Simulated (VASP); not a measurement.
Write the native input for VASP 6.6.1 that does the following.

```
Task                   : single point
Functional             : PBE
Potentials or basis    : VASP PAW PBE potentials, release 64 (Ca_sv, Cl)
Cutoff                 : 520 eV
k mesh                 : 8 × 8 × 8
Occupations            : gaussian, width 0.05 eV
Spin                   : no spin polarisation
Dipole correction      : no
Further INCAR settings : ALGO = Normal; EDIFF = 1e-06; NBANDS = 19
```

The structure of CaCl2 lies in POSCAR:

```
CaCl2
1.0
    0.0000000000      3.4495268397      3.1735646925
    3.4495268397      0.0000000000      3.1735646925
    3.4495268397      3.4495268397      0.0000000000
Ca Cl
1 2
Direct
    0.0000000000      0.0000000000      0.0000000000
    0.2500000000      0.2500000000      0.2500000000
    0.7500000000      0.7500000000      0.7500000000
```

The cell comes from a database or a generator and needn't be the stable form of this composition.

The input as run:

INCAR

```
PREC = Accurate
ENCUT = 520
EDIFF = 1E-6
ISMEAR = 0
SIGMA = 0.05
LREAL = F
LASPH = T
NELM = 100
ALGO = Normal
ISIF = 2
LWAVE = F
LCHARG = F
GGA = PE
NBANDS = 19
```

KPOINTS

```
regular mesh
0
Gamma
  8 8 8
```

Potentials or basis: VASP PAW PBE potentials, release 64 (Ca_sv, Cl).

Launch:

```sh
$ cat potpaw_PBE.64/Ca_sv/POTCAR potpaw_PBE.64/Cl/POTCAR > POTCAR
$ mpirun -np 1 vasp_std > vasp.out
```

Results of the run:

```json
{
  "Pressure": "0.9 GPa",
  "Band gap on the k mesh": "4.38 eV, indirect (least direct gap 4.41 eV)"
}
```

Run time: 84 s on 1 thread of Intel(R) Xeon(R) Platinum 8259CL CPU @ 2.50GHz (Skylake/Cascade Lake), with other jobs on the host, peak memory 0.24 GiB.
